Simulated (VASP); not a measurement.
# Mn3IrN (Pm-3m) in VASP: notebook

Mn3IrN is run at these levels: PBEsol; tasks: single point.

All numbers are computed with VASP 6.6.1; they aren't measurements. Logs are shortened: lines on timing, memory, paths and dates and some standing lists are left out, and cuts for length are marked.

### Step 1. The cell of the first run

The structure is cubic, space group Pm-3m (No. 221). Conventional cell: a = 3.786 Å, b = 3.786 Å, c = 3.786 Å, α = 90.00°, β = 90.00°, γ = 90.00°. Within 2.5 Å of Mn (site symmetry 4/mmm) lie 2 N at 1.89 Å. Ir (site symmetry m-3m) has 12 Mn at 2.68 Å and 8 N at 3.28 Å within 3.5 Å. N (site symmetry m-3m) has 6 Mn at 1.89 Å within 2.5 Å.

### Step 2. Single point, PBEsol (10.85 Å³/atom)

Input file INCAR:

```
PREC = Accurate
ENCUT = 520
EDIFF = 1E-7
ISMEAR = 0
SIGMA = 0.1
LREAL = False
LASPH = True
NELM = 100
ALGO = Normal
ISIF = 2
LWAVE = False
LCHARG = True
GGA = PS
LELF = True
LVHAR = True
NBANDS = 34
```

Input file KPOINTS:

```
Automatic mesh
0
Gamma
  10 10 10
```

Input file POSCAR:

```
Mn3IrN
1.0
    3.7855158560      0.0000000000      0.0000000000
    0.0000000000      3.7855158560      0.0000000000
    0.0000000000      0.0000000000      3.7855158560
Mn Ir N
3 1 1
Direct
    0.0000000000      0.5000000000      0.5000000000
    0.5000000000      0.0000000000      0.5000000000
    0.5000000000      0.5000000000      0.0000000000
    0.0000000000      0.0000000000      0.0000000000
    0.5000000000      0.5000000000      0.5000000000
```

Potentials or basis: VASP PAW PBE potentials, release 64 (Mn_pv, Ir, N).

The run is started by

```console
cat potpaw_PBE.64/Mn_pv/POTCAR potpaw_PBE.64/Ir/POTCAR potpaw_PBE.64/N/POTCAR > POTCAR
mpirun -np 1 vasp_std > vasp.out
```

OUTCAR:

```text
PREC = Accurate
   ENCUT = 520
   EDIFF = 1E-7
   ISMEAR = 0
   LREAL = False
   LASPH = True
   NELM = 100
   ISIF = 2
   GGA = PS

 ion  position               nearest neighbor table
   1  0.000  0.500  0.500-   5 1.89   5 1.89   4 2.68   2 2.68   3 2.68   4 2.68   2 2.68   4 2.68
                             4 2.68   2 2.68   3 2.68   3 2.68   3 2.68   2 2.68
   2  0.500  0.000  0.500-   5 1.89   5 1.89   4 2.68   1 2.68   3 2.68   4 2.68   1 2.68   3 2.68
                             3 2.68   3 2.68   1 2.68   4 2.68   4 2.68   1 2.68
   3  0.500  0.500  0.000-   5 1.89   5 1.89   4 2.68   1 2.68   1 2.68   2 2.68   2 2.68   2 2.68
                             4 2.68   2 2.68   1 2.68   4 2.68   1 2.68   4 2.68
   4  0.000  0.000  0.000-   1 2.68   2 2.68   3 2.68   1 2.68   2 2.68   1 2.68   3 2.68   1 2.68
                             2 2.68   3 2.68   2 2.68   3 2.68
   5  0.500  0.500  0.500-   1 1.89   2 1.89   3 1.89   3 1.89   2 1.89   1 1.89

  LATTYP: Found a simple cubic cell.
 ALAT       =     3.7855158560

  Lattice vectors:

 A1 = (   3.7855158560,   0.0000000000,   0.0000000000)
 A2 = (   0.0000000000,   3.7855158560,   0.0000000000)
 A3 = (   0.0000000000,   0.0000000000,   3.7855158560)

Analysis of symmetry for initial positions (statically):
=====================================================================
 Subroutine PRICEL returns:
 Original cell was already a primitive cell.

 Routine SETGRP: Setting up the symmetry group for a
 simple cubic supercell.

 Subroutine GETGRP returns: Found 48 space group operations
 (whereof 48 operations were pure point group operations)
 out of a pool of 48 trial point group operations.

The static configuration has the point symmetry O_h .

Analysis of symmetry for dynamics (positions and initial velocities):
=====================================================================
 Subroutine PRICEL returns:
 Original cell was already a primitive cell.

 Routine SETGRP: Setting up the symmetry group for a
 simple cubic supercell.

 Subroutine GETGRP returns: Found 48 space group operations
 (whereof 48 operations were pure point group operations)
 out of a pool of 48 trial point group operations.

The dynamic configuration has the point symmetry O_h .

 Subroutine INISYM returns: Found 48 space group operations
 (whereof 48 operations are pure point group operations),
 and found     1 'primitive' translations

----------------------------------------------------------------------------------------

                                     Primitive cell

  volume of cell :      54.2469

  direct lattice vectors                    reciprocal lattice vectors
     3.785515856  0.000000000  0.000000000     0.264164790  0.000000000  0.000000000
     0.000000000  3.785515856  0.000000000     0.000000000  0.264164790  0.000000000
     0.000000000  0.000000000  3.785515856     0.000000000  0.000000000  0.264164790

  length of vectors
     3.785515856  3.785515856  3.785515856     0.264164790  0.264164790  0.264164790

  position of ions in fractional coordinates (direct lattice)
     0.000000000  0.500000000  0.500000000
     0.500000000  0.000000000  0.500000000
     0.500000000  0.500000000  0.000000000
     0.000000000  0.000000000  0.000000000
     0.500000000  0.500000000  0.500000000

  ion indices of the primitive-cell ions
   primitive index   ion index
                 1           1
                 2           2
                 3           3
                 4           4
                 5           5

----------------------------------------------------------------------------------------

 KPOINTS: Automatic mesh

Automatic generation of k-mesh.
 Grid dimensions read from file:
 generate k-points for:   10   10   10

 Generating k-lattice:

  Cartesian coordinates                     Fractional coordinates (reciprocal lattice)
     0.026416479  0.000000000  0.000000000     0.100000000  0.000000000  0.000000000
     0.000000000  0.026416479  0.000000000     0.000000000  0.100000000  0.000000000
     0.000000000  0.000000000  0.026416479     0.000000000  0.000000000  0.100000000

  Length of vectors
     0.026416479  0.026416479  0.026416479

  Shift w.r.t. Gamma in fractional coordinates (k-lattice)
     0.000000000  0.000000000  0.000000000

 Subroutine IBZKPT returns following result:
 ===========================================

 Found     56 irreducible k-points:

 Following reciprocal coordinates:
            Coordinates               Weight
  0.000000  0.000000  0.000000      1.000000
  0.100000  0.000000  0.000000      6.000000
  0.200000  0.000000  0.000000      6.000000
  0.300000  0.000000  0.000000      6.000000
  0.400000  0.000000  0.000000      6.000000
  0.500000  0.000000  0.000000      3.000000
[... 16 lines left out ...]
  0.200000  0.100000  0.100000     24.000000
  0.300000  0.100000  0.100000     24.000000
 [... further k-points ...]
   k-points           NKPTS =     56   k-points in BZ     NKDIM =     56   number of bands    NBANDS=     34
   number of dos      NEDOS =    301   number of ions     NIONS =      5
   total plane-waves  NPLWV =  21952
   dimension x,y,z NGX =    28 NGY =   28 NGZ =   28
   dimension x,y,z NGXF=    56 NGYF=   56 NGZF=   56
   ions per type =               3   1   1
   NGX,Y,Z   is equivalent  to a cutoff of  12.30, 12.30, 12.30 a.u.
   NGXF,Y,Z  is equivalent  to a cutoff of  24.59, 24.59, 24.59 a.u.
 SYSTEM =  unknown system
   PREC   = accura    normal or accurate (medium, high low for compatibility)
   ISTART =      0    job   : 0-new  1-cont  2-samecut
   ICHARG =      2    charge: 1-file 2-atom 10-const
   ISPIN  =      1    spin polarized calculation?
   LNONCOLLINEAR =      F non collinear calculations
   LSORBIT =      F    spin-orbit coupling
   LASPH  =      T    aspherical Exc in radial PAW
   ENCUT  =  520.0 eV  38.22 Ry    6.18 a.u.   7.04  7.04  7.04*2*pi/ulx,y,z
   NELM   =    100;   NELMIN=  2; NELMDL= -5     # of ELM steps
   EDIFF  = 0.1E-06   stopping-criterion for ELM
   LREAL  =      F    real-space projection
   EDIFFG = 0.1E-05   stopping-criterion for IOM
   NSW    =      0    number of steps for IOM
   IBRION =     -1    ionic relax: 0-MD 1-quasi-New 2-CG
   NFREE  =      0    steps in history (QN), initial steepest desc. (CG)
   ISIF   =      2    stress and relaxation
   ISYM   =      2    0-nonsym 1-usesym 2-fastsym
   POTIM  = 0.5000    time-step for ionic-motion
   TEBEG  =    0.0;   TEEND  =   0.0 temperature during run
   PSTRESS=    0.0 pullay stress
   NELECT =      53.0000    total number of electrons
   NUPDOWN=      -1.0000    fix difference up-down
   EMIN   =  10.00;   EMAX   =-10.00  energy-range for DOS
   EFERMI =   0.00;   METHOD = LEGACY
   ISMEAR =     0;   SIGMA  =   0.10  broadening in eV -4-tet -1-fermi 0-gaus
   EFERMI_NEDOS =   21; number of points for ismear=-14 and -15
   IALGO  =     38    algorithm
   IMIX   =      4    mixing-type and parameters
     AMIX     =   0.40;   BMIX     =  1.00
     AMIX_MAG =   1.60;   BMIX_MAG =  1.00
  volume/ion in A,a.u.               =      10.85        73.22
  Fermi-wavevector in a.u.,A,eV,Ry     =   1.624458  3.069780 35.903905  2.638863
  Thomas-Fermi vector in A             =   2.717741
   LORBIT       =      0    0 simple, 1 ext, 2 COOP (PROOUT), +10 PAW based schemes
   GGA     = PS    functional components
   LHFCALC =     F    Hartree Fock is set to
   AEXX    =    0.0000 exact exchange contribution
   IVDW    =     0    specifies the selected vdW correction
   LEPSILON=     F    determine dielectric tensor
   LRPA    =     F    only Hartree local field effects (RPA)
 non-spin polarized calculation
 Gauss-broadening in eV      SIGMA  =   0.10
  energy-cutoff  :      520.00
  volume of cell :       54.25
 maximum number of plane-waves:      1492
   NGX = 15   NGY = 15   NGZ = 15

 number of electron      53.0000076 magnetization

 Free energy of the ion-electron system (eV)
  ---------------------------------------------------
  ext. energy  EPLUGINS =         0.00000000
  ---------------------------------------------------
  free energy    TOTEN  =       -48.66225807 eV

  energy without entropy =      -48.62478497  energy(sigma->0) =      -48.64352152

 E-fermi :   9.7269     XC(G=0): -13.8417

 val. band max:        9.7224396910   @ k =   0.4000   0.4000   0.3000
 cond. band min:       9.7399451909   @ k =   0.5000   0.0000   0.0000
 fundamental gap:      0.0175055000
 Fermi energy:         9.7269283277

 k-point     1 :       0.0000    0.0000    0.0000
  band No.  band energies     occupation
      1     -38.8463      2.00000
      2     -38.8463      2.00000
      3     -38.8463      2.00000
      4     -38.3507      2.00000
      5     -38.3507      2.00000
      6     -38.3507      2.00000
[... 26 lines left out ...]
     33      11.2735      0.00000
     34      13.2411      0.00000

 k-point     2 :       0.1000    0.0000    0.0000
  band No.  band energies     occupation
      1     -38.8446      2.00000
      2     -38.8446      2.00000
      3     -38.8438      2.00000
      4     -38.3547      2.00000
      5     -38.3518      2.00000
      6     -38.3518      2.00000
[... 26 lines left out ...]
     33      11.2729      0.00000
     34      13.2805      0.00000

 k-point     3 :       0.2000    0.0000    0.0000
  band No.  band energies     occupation
      1     -38.8403      2.00000
      2     -38.8403      2.00000
      3     -38.8370      2.00000
      4     -38.3652      2.00000
      5     -38.3559      2.00000
      6     -38.3559      2.00000
[... 26 lines left out ...]
     33      11.2716      0.00000
     34      13.4205      0.00000

 k-point     4 :       0.3000    0.0000    0.0000
  band No.  band energies     occupation
      1     -38.8347      2.00000
      2     -38.8347      2.00000
      3     -38.8281      2.00000
      4     -38.3786      2.00000
      5     -38.3615      2.00000
      6     -38.3615      2.00000
[... 26 lines left out ...]
     33      11.2701      0.00000
     34      13.4547      0.00000

 k-point     5 :       0.4000    0.0000    0.0000
  band No.  band energies     occupation
      1     -38.8302      2.00000
      2     -38.8302      2.00000
      3     -38.8206      2.00000
      4     -38.3899      2.00000
      5     -38.3662      2.00000
      6     -38.3662      2.00000
[... 621 lines left out ...]
 k-point    22 :       0.1000    0.1000    0.1000
  band No.  band energies     occupation
      1     -38.8656      2.00000
      2     -38.8283      2.00000
      3     -38.8283      2.00000
      4     -38.3677      2.00000
      5     -38.3618      2.00000
      6     -38.3618      2.00000
[... 26 lines left out ...]
     33      11.0229      0.00000
     34      13.3515      0.00000

 k-point    23 :       0.2000    0.1000    0.1000
  band No.  band energies     occupation
      1     -38.8764      2.00000
      2     -38.8242      2.00000
      3     -38.8076      2.00000
      4     -38.3826      2.00000
      5     -38.3733      2.00000
      6     -38.3633      2.00000
[... 26 lines left out ...]
     33      11.0737      0.00000
     34      13.4469      0.00000

 k-point    24 :       0.3000    0.1000    0.1000
  band No.  band energies     occupation
      1     -38.8830      2.00000
      2     -38.8190      2.00000
      3     -38.7881      2.00000
      4     -38.3988      2.00000
      5     -38.3839      2.00000
      6     -38.3638      2.00000
[... 26 lines left out ...]
     33      11.0043      0.00000
     34      13.5814      0.00000

 [... further k-points ...]

------------------------ aborting loop because EDIFF is reached ----------------------------------------

  FORCE on cell =-STRESS in cart. coord.  units (eV):
  Direction    XX          YY          ZZ          XY          YZ          ZX
  --------------------------------------------------------------------------------------
  -------------------------------------------------------------------------------------
  Total       -5.6558478     -5.6558478     -5.6558478      0.0000000      0.0000000      0.0000000
  in kB     -167.0448496   -167.0448496   -167.0448496      0.0000000      0.0000000      0.0000000
  external PRESSURE =    -167.0448496 kB  Pullay stress =       0.0000000 kB

 VOLUME and BASIS-vectors are now :
 -----------------------------------------------------------------------------
  energy-cutoff  :      520.00
  volume of cell :       54.25
      direct lattice vectors                 reciprocal lattice vectors
     3.785515856  0.000000000  0.000000000     0.264164790  0.000000000  0.000000000
     0.000000000  3.785515856  0.000000000     0.000000000  0.264164790  0.000000000
     0.000000000  0.000000000  3.785515856     0.000000000  0.000000000  0.264164790

 POSITION                                       TOTAL-FORCE (eV/Angst)
 -----------------------------------------------------------------------------------
      0.00000      1.89276      1.89276         0.000000      0.000000      0.000000
      1.89276      0.00000      1.89276         0.000000      0.000000      0.000000
      1.89276      1.89276      0.00000         0.000000      0.000000      0.000000
      0.00000      0.00000      0.00000         0.000000      0.000000      0.000000
      1.89276      1.89276      1.89276         0.000000      0.000000      0.000000
 -----------------------------------------------------------------------------------
    total drift:                                0.000000      0.000000      0.000000

  FREE ENERGIE OF THE ION-ELECTRON SYSTEM (eV)
  ---------------------------------------------------
  free  energy   TOTEN  =       -48.6622580746 eV

  energy  without entropy=      -48.6247849710  energy(sigma->0) =      -48.64352152
```

It took 50 s on 1 thread of Intel Xeon 6975P-C (Granite Rapids), shared host; peak memory 0.23 GiB.

Results:

```
Free energy            : -48.6623 eV
Pressure               : -16.7 GPa
Band gap on the k mesh : zero (an odd number of electrons rules out a gap without spin polarisation)
```

Levels at points of the mesh, in eV from the Fermi level:
| k point | band 24 | band 25 | band 26 | band 27 | band 28 | band 29 | band 30 | band 31 |
| --- | --- | --- | --- | --- | --- | --- | --- | --- |
| (0.00, 0.00, 0.00) | -0.55 | 0.76 | 0.76 | 0.81 | 0.81 | 0.81 | 0.86 | 1.55 |
| (0.50, 0.00, 0.00) | -1.00 | -0.56 | -0.48 | -0.48 | 0.01 | 0.52 | 0.55 | 0.55 |
| (0.50, 0.50, 0.00) | -1.52 | -0.57 | -0.42 | -0.42 | -0.36 | -0.09 | 0.98 | 1.19 |
| (0.50, 0.50, 0.50) | -0.34 | -0.34 | 0.48 | 0.48 | 0.48 | 0.70 | 0.70 | 0.70 |

Caveat: the cell stands under tension; the PAW data sets were made with another functional, which shifts forces and pressure a little; spin-orbit coupling is left out, which moves the levels of the heavy elements; the run has no spin polarisation.

### Step 3. Single point, PBEsol (11.26 Å³/atom)

This run uses another cell than the first one, of 11.26 Å³/atom.

Input file INCAR:

```
SYSTEM = Mn3IrN
PREC = Accurate ; ENCUT = 520
EDIFF = 1E-6 ; ISMEAR = 0
SIGMA = 0.1 ; LREAL = .False.
LASPH = .True. ; NELM = 100
ALGO = Normal ; ISIF = 2
LWAVE = .False. ; LCHARG = .False.
GGA = PS ; NBANDS = 34
```

Input file KPOINTS:

```
Automatic mesh
0
Gamma
  10 10 10
  0 0 0
```

POSCAR, as its differences from that of step 2:

```diff
@@ -2,5 +2,5 @@
 1.0
-    3.7855158560      0.0000000000      0.0000000000
-    0.0000000000      3.7855158560      0.0000000000
-    0.0000000000      0.0000000000      3.7855158560
+    3.8325457065      0.0000000000      0.0000000000
+    0.0000000000      3.8325457065      0.0000000000
+    0.0000000000      0.0000000000      3.8325457065
 Mn Ir N
```

Potentials or basis: VASP PAW PBE potentials, release 64 (Mn_pv, Ir, N).

The run is started by

```console
cat potpaw_PBE.64/Mn_pv/POTCAR potpaw_PBE.64/Ir/POTCAR potpaw_PBE.64/N/POTCAR > POTCAR
mpirun -np 1 vasp_std > vasp.out
```

Run time: 54 s. Hardware: 1 thread of Intel Xeon 6975P-C (Granite Rapids), shared host; peak memory 0.24 GiB.

The run converged. Its results:

* Free energy: -48.3923 eV
* Pressure: -25.4 GPa
* Band gap on the k mesh: zero (an odd number of electrons rules out a gap without spin polarisation)

Levels at points of the mesh, in eV from the Fermi level:
```
           k point  band 24  band 25  band 26  band 27  band 28  band 29  band 30  band 31
(0.00, 0.00, 0.00)    -0.52     0.71     0.71     0.76     0.76     0.76     0.81     1.45
(0.50, 0.00, 0.00)    -0.93    -0.52    -0.45    -0.45     0.02     0.48     0.52     0.52
(0.50, 0.50, 0.00)    -1.42    -0.53    -0.40    -0.40    -0.34    -0.08     0.90     1.13
(0.50, 0.50, 0.50)    -0.29    -0.29     0.44     0.44     0.44     0.67     0.67     0.67
```

Caveat: the cell stands under tension; the PAW data sets were made with another functional, which shifts forces and pressure a little; spin-orbit coupling is left out, which moves the levels of the heavy elements; the run has no spin polarisation. Spin polarisation is off, so any magnetic state and its effect on volume and gap are missing.
